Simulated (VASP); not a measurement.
# LaGa2 (P6/mmm) in VASP: electric field gradients with PBE

Aim: the electric field gradients of LaGa2 with PBE.

Program: VASP 6.6.1. These are calculated values, not measurements. Logs are shortened: lines on timing, memory, paths and dates and some standing lists are left out, and cuts for length are marked.

### 1 The crystal as given

Symmetry: P6/mmm, No. 191, hexagonal system. The conventional cell has a = 4.309 Å, b = 4.309 Å, c = 4.425 Å, α = 90.00°, β = 90.00°, γ = 120.00°. La (site symmetry 6/mmm) is surrounded by 12 Ga at 3.33 Å. Ga (site symmetry -6m2) is surrounded by 3 Ga at 2.49 Å.

### 2 Electric field gradients, PBE

File INCAR:

```
PREC = Accurate
ENCUT = 520
EDIFF = 1E-8
ISMEAR = -1
SIGMA = 0.03
LREAL = F
LASPH = T
NELM = 100
ALGO = Normal
ISIF = 2
LWAVE = F
LCHARG = F
GGA = PE
LEFG = T
NBANDS = 26
```

File KPOINTS:

```
regular mesh
0
Gamma
  9 9 8
```

File POSCAR:

```
LaGa2
1.0
    4.3092014419      0.0000000000      0.0000000000
   -2.1546007210      3.7318779187      0.0000000000
    0.0000000000      0.0000000000      4.4251000000
La Ga
1 2
Direct
    0.0000000000      0.0000000000      0.0000000000
    0.6666666667      0.3333333333      0.5000000000
    0.3333333333      0.6666666667      0.5000000000
```

Potentials or basis: VASP PAW PBE potentials, release 64 (La, Ga_d).

Command:

```bash
cat potpaw_PBE.64/La/POTCAR potpaw_PBE.64/Ga_d/POTCAR > POTCAR
mpirun -np 1 vasp_std > vasp.out
```

OUTCAR:

```text
PREC = Accurate
   ENCUT = 520
   EDIFF = 1E-8
   ISMEAR = -1
   LREAL = F
   LASPH = T
   NELM = 100
   ISIF = 2
   GGA = PE

 ion  position               nearest neighbor table
   1  0.000  0.000  0.000-
   2  0.667  0.333  0.500-   3 2.49   3 2.49   3 2.49
   3  0.333  0.667  0.500-   2 2.49   2 2.49   2 2.49

  LATTYP: Found a hexagonal cell.
 ALAT       =     4.3092014419
 C/A-ratio  =     1.0268956000

  Lattice vectors:

 A1 = (   4.3092014419,   0.0000000000,   0.0000000000)
 A2 = (  -2.1546007210,   3.7318779187,   0.0000000000)
 A3 = (   0.0000000000,   0.0000000000,   4.4251000000)

Analysis of symmetry for initial positions (statically):
=====================================================================
 Subroutine PRICEL returns:
 Original cell was already a primitive cell.

 Routine SETGRP: Setting up the symmetry group for a
 hexagonal supercell.

 Subroutine GETGRP returns: Found 24 space group operations
 (whereof 24 operations were pure point group operations)
 out of a pool of 24 trial point group operations.

The static configuration has the point symmetry D_6h.

Analysis of symmetry for dynamics (positions and initial velocities):
=====================================================================
 Subroutine PRICEL returns:
 Original cell was already a primitive cell.

 Routine SETGRP: Setting up the symmetry group for a
 hexagonal supercell.

 Subroutine GETGRP returns: Found 24 space group operations
 (whereof 24 operations were pure point group operations)
 out of a pool of 24 trial point group operations.

The dynamic configuration has the point symmetry D_6h.

 Subroutine INISYM returns: Found 24 space group operations
 (whereof 24 operations are pure point group operations),
 and found     1 'primitive' translations

----------------------------------------------------------------------------------------

                                     Primitive cell

  volume of cell :      71.1619

  direct lattice vectors                    reciprocal lattice vectors
     4.309201442  0.000000000  0.000000000     0.232061558  0.133980803  0.000000000
    -2.154600721  3.731877919  0.000000000     0.000000000  0.267961606  0.000000000
     0.000000000  0.000000000  4.425100000     0.000000000  0.000000000  0.225983594

  length of vectors
     4.309201442  4.309201442  4.425100000     0.267961606  0.267961606  0.225983594

  position of ions in fractional coordinates (direct lattice)
     0.000000000  0.000000000  0.000000000
     0.666666667  0.333333333  0.500000000
     0.333333333  0.666666667  0.500000000

  ion indices of the primitive-cell ions
   primitive index   ion index
                 1           1
                 2           2
                 3           3

----------------------------------------------------------------------------------------

 KPOINTS: regular mesh

Automatic generation of k-mesh.
 Grid dimensions read from file:
 generate k-points for:    9    9    8

 Generating k-lattice:

  Cartesian coordinates                     Fractional coordinates (reciprocal lattice)
     0.025784618  0.014886756  0.000000000     0.111111111 -0.000000000  0.000000000
     0.000000000  0.029773512  0.000000000     0.000000000  0.111111111  0.000000000
     0.000000000  0.000000000  0.028247949     0.000000000  0.000000000  0.125000000

  Length of vectors
     0.029773512  0.029773512  0.028247949

  Shift w.r.t. Gamma in fractional coordinates (k-lattice)
     0.000000000  0.000000000  0.000000000

 Subroutine IBZKPT returns following result:
 ===========================================

 Found     60 irreducible k-points:

 Following reciprocal coordinates:
            Coordinates               Weight
  0.000000  0.000000  0.000000      1.000000
  0.111111  0.000000  0.000000      6.000000
  0.222222 -0.000000  0.000000      6.000000
  0.333333 -0.000000  0.000000      6.000000
  0.444444 -0.000000  0.000000      6.000000
  0.111111  0.111111  0.000000      6.000000
[... 16 lines left out ...]
  0.333333  0.222222  0.125000     24.000000
  0.333333  0.333333  0.125000      4.000000
 [... further k-points ...]
   k-points           NKPTS =     60   k-points in BZ     NKDIM =     60   number of bands    NBANDS=     26
   number of dos      NEDOS =    301   number of ions     NIONS =      3
   total plane-waves  NPLWV =  36864
   dimension x,y,z NGX =    32 NGY =   32 NGZ =   36
   dimension x,y,z NGXF=    64 NGYF=   64 NGZF=   72
   ions per type =               1   2
   NGX,Y,Z   is equivalent  to a cutoff of  12.35, 12.35, 13.52 a.u.
   NGXF,Y,Z  is equivalent  to a cutoff of  24.69, 24.69, 27.05 a.u.
 SYSTEM =  unknown system
   PREC   = accura    normal or accurate (medium, high low for compatibility)
   ISTART =      0    job   : 0-new  1-cont  2-samecut
   ICHARG =      2    charge: 1-file 2-atom 10-const
   ISPIN  =      1    spin polarized calculation?
   LNONCOLLINEAR =      F non collinear calculations
   LSORBIT =      F    spin-orbit coupling
   LASPH  =      T    aspherical Exc in radial PAW
   ENCUT  =  520.0 eV  38.22 Ry    6.18 a.u.   8.01  8.01  8.23*2*pi/ulx,y,z
   NELM   =    100;   NELMIN=  2; NELMDL= -5     # of ELM steps
   EDIFF  = 0.1E-07   stopping-criterion for ELM
   LREAL  =      F    real-space projection
   EDIFFG = 0.1E-06   stopping-criterion for IOM
   NSW    =      0    number of steps for IOM
   IBRION =     -1    ionic relax: 0-MD 1-quasi-New 2-CG
   NFREE  =      0    steps in history (QN), initial steepest desc. (CG)
   ISIF   =      2    stress and relaxation
   ISYM   =      2    0-nonsym 1-usesym 2-fastsym
   POTIM  = 0.5000    time-step for ionic-motion
   TEBEG  =    0.0;   TEEND  =   0.0 temperature during run
   PSTRESS=    0.0 pullay stress
   NELECT =      37.0000    total number of electrons
   NUPDOWN=      -1.0000    fix difference up-down
   EMIN   =  10.00;   EMAX   =-10.00  energy-range for DOS
   EFERMI =   0.00;   METHOD = LEGACY
   ISMEAR =    -1;   SIGMA  =   0.03  broadening in eV -4-tet -1-fermi 0-gaus
   EFERMI_NEDOS =   21; number of points for ismear=-14 and -15
   IALGO  =     38    algorithm
   IMIX   =      4    mixing-type and parameters
     AMIX     =   0.40;   BMIX     =  1.00
     AMIX_MAG =   1.60;   BMIX_MAG =  1.00
  volume/ion in A,a.u.               =      23.72       160.07
  Fermi-wavevector in a.u.,A,eV,Ry     =   1.316415  2.487664 23.578211  1.732950
  Thomas-Fermi vector in A             =   2.446529
   LORBIT       =      0    0 simple, 1 ext, 2 COOP (PROOUT), +10 PAW based schemes
   GGA     = PE    functional components
   LHFCALC =     F    Hartree Fock is set to
   AEXX    =    0.0000 exact exchange contribution
   IVDW    =     0    specifies the selected vdW correction
   LEPSILON=     F    determine dielectric tensor
   LRPA    =     F    only Hartree local field effects (RPA)
 non-spin polarized calculation
  energy-cutoff  :      520.00
  volume of cell :       71.16
 maximum number of plane-waves:      1944
   NGX = 17   NGY = 17   NGZ = 17

 number of electron      36.9999998 magnetization

 Free energy of the ion-electron system (eV)
  ---------------------------------------------------
  ext. energy  EPLUGINS =         0.00000000
  ---------------------------------------------------
  free energy    TOTEN  =       -12.81349622 eV

  energy without entropy =      -12.80908817  energy(sigma->0) =      -12.81129220

 E-fermi :   6.6451     XC(G=0): -10.4611

 val. band max:        6.6285682156   @ k =   0.3333   0.3333   0.0000
 cond. band min:       6.6471314264   @ k =   0.2222   0.2222   0.2500
 fundamental gap:      0.0185632108
 Fermi energy:         6.6450909302

 k-point     1 :       0.0000    0.0000    0.0000
  band No.  band energies     occupation
      1     -25.8552      2.00000
      2      -9.5749      2.00000
      3      -9.3958      2.00000
      4      -9.3958      2.00000
      5      -7.8848      2.00000
      6      -7.8232      2.00000
[... 18 lines left out ...]
     25       9.0497      0.00000
     26       9.3209      0.00000
[... 644 lines left out ...]
      4      -9.5864      2.00000
      5      -8.0632      2.00000
      6      -7.8754      2.00000
[... 18 lines left out ...]
     25       8.9556      0.00000
     26       8.9652      0.00000

 [... further k-points ...]

------------------------ aborting loop because EDIFF is reached ----------------------------------------

  FORCE on cell =-STRESS in cart. coord.  units (eV):
  Direction    XX          YY          ZZ          XY          YZ          ZX
  --------------------------------------------------------------------------------------
  -------------------------------------------------------------------------------------
  Total        0.5774564      0.5774564      0.5390336     -0.0000000     -0.0000000      0.0000000
  in kB       13.0011712     13.0011712     12.1360989     -0.0000000     -0.0000000      0.0000000
  external PRESSURE =      12.7128138 kB  Pullay stress =       0.0000000 kB

 VOLUME and BASIS-vectors are now :
 -----------------------------------------------------------------------------
  energy-cutoff  :      520.00
  volume of cell :       71.16
      direct lattice vectors                 reciprocal lattice vectors
     4.309201442  0.000000000  0.000000000     0.232061558  0.133980803  0.000000000
    -2.154600721  3.731877919  0.000000000     0.000000000  0.267961606  0.000000000
     0.000000000  0.000000000  4.425100000     0.000000000  0.000000000  0.225983594

 POSITION                                       TOTAL-FORCE (eV/Angst)
 -----------------------------------------------------------------------------------
      0.00000      0.00000      0.00000        -0.000000      0.000000      0.000000
      2.15460      1.24396      2.21255         0.000000      0.000000     -0.000000
     -0.00000      2.48792      2.21255        -0.000000     -0.000000      0.000000
 -----------------------------------------------------------------------------------
    total drift:                                0.000000      0.000000      0.000000

  FREE ENERGIE OF THE ION-ELECTRON SYSTEM (eV)
  ---------------------------------------------------
  free  energy   TOTEN  =       -12.8134962234 eV

  energy  without entropy=      -12.8090881699  energy(sigma->0) =      -12.81129220

 Electric field gradients (V/A^2)
---------------------------------------------------------------------
 ion       V_xx      V_yy      V_zz      V_xy      V_xz      V_yz
---------------------------------------------------------------------
   1     -18.832   -18.832    37.664    -0.000     0.000    -0.000
   2       1.519     1.517    -3.036    -0.002     0.000    -0.000
   3       1.519     1.517    -3.036    -0.002     0.000    -0.000
---------------------------------------------------------------------

 Electric field gradients after diagonalization (V/A^2)
 (convention: |V_zz| > |V_xx| > |V_yy|)
----------------------------------------------------------------------
 ion       V_xx      V_yy      V_zz     asymmetry (V_yy - V_xx)/ V_zz
----------------------------------------------------------------------
   1     -18.832   -18.832    37.664       0.000
   2       1.521     1.515    -3.036       0.002
   3       1.521     1.515    -3.036       0.002
----------------------------------------------------------------------

           NMR quadrupolar parameters

 Cq : quadrupolar parameter    Cq=e*Q*V_zz/h
 eta: asymmetry parameters     (V_yy - V_xx)/ V_zz
 Q  : nuclear electric quadrupole moment in mb (millibarn)
----------------------------------------------------------------------
 ion       Cq(MHz)       eta       Q (mb)
----------------------------------------------------------------------
   1       0.091       0.000       1.000
   2      -0.007       0.002       1.000
   3      -0.007       0.002       1.000
----------------------------------------------------------------------
```

It took 2.6 min on 1 thread of Intel Xeon Platinum 8259CL at 2.50GHz (Skylake/Cascade Lake), shared host; peak memory 0.27 GiB.

What came out:

| Quantity | Value |
| --- | --- |
| Free energy | -12.8135 eV |
| Pressure | 1.3 GPa |
| Band gap on the k mesh | none (metal or under the smearing width) |

Electric field gradients, principal values (V/Å²):
```csv
atom,Vxx,Vyy,Vzz
1 La,-18.832,-18.832,37.664
2 Ga,1.515,1.521,-3.036
3 Ga,1.515,1.521,-3.036
```

The run has no spin-orbit coupling, so splittings on La are missing.
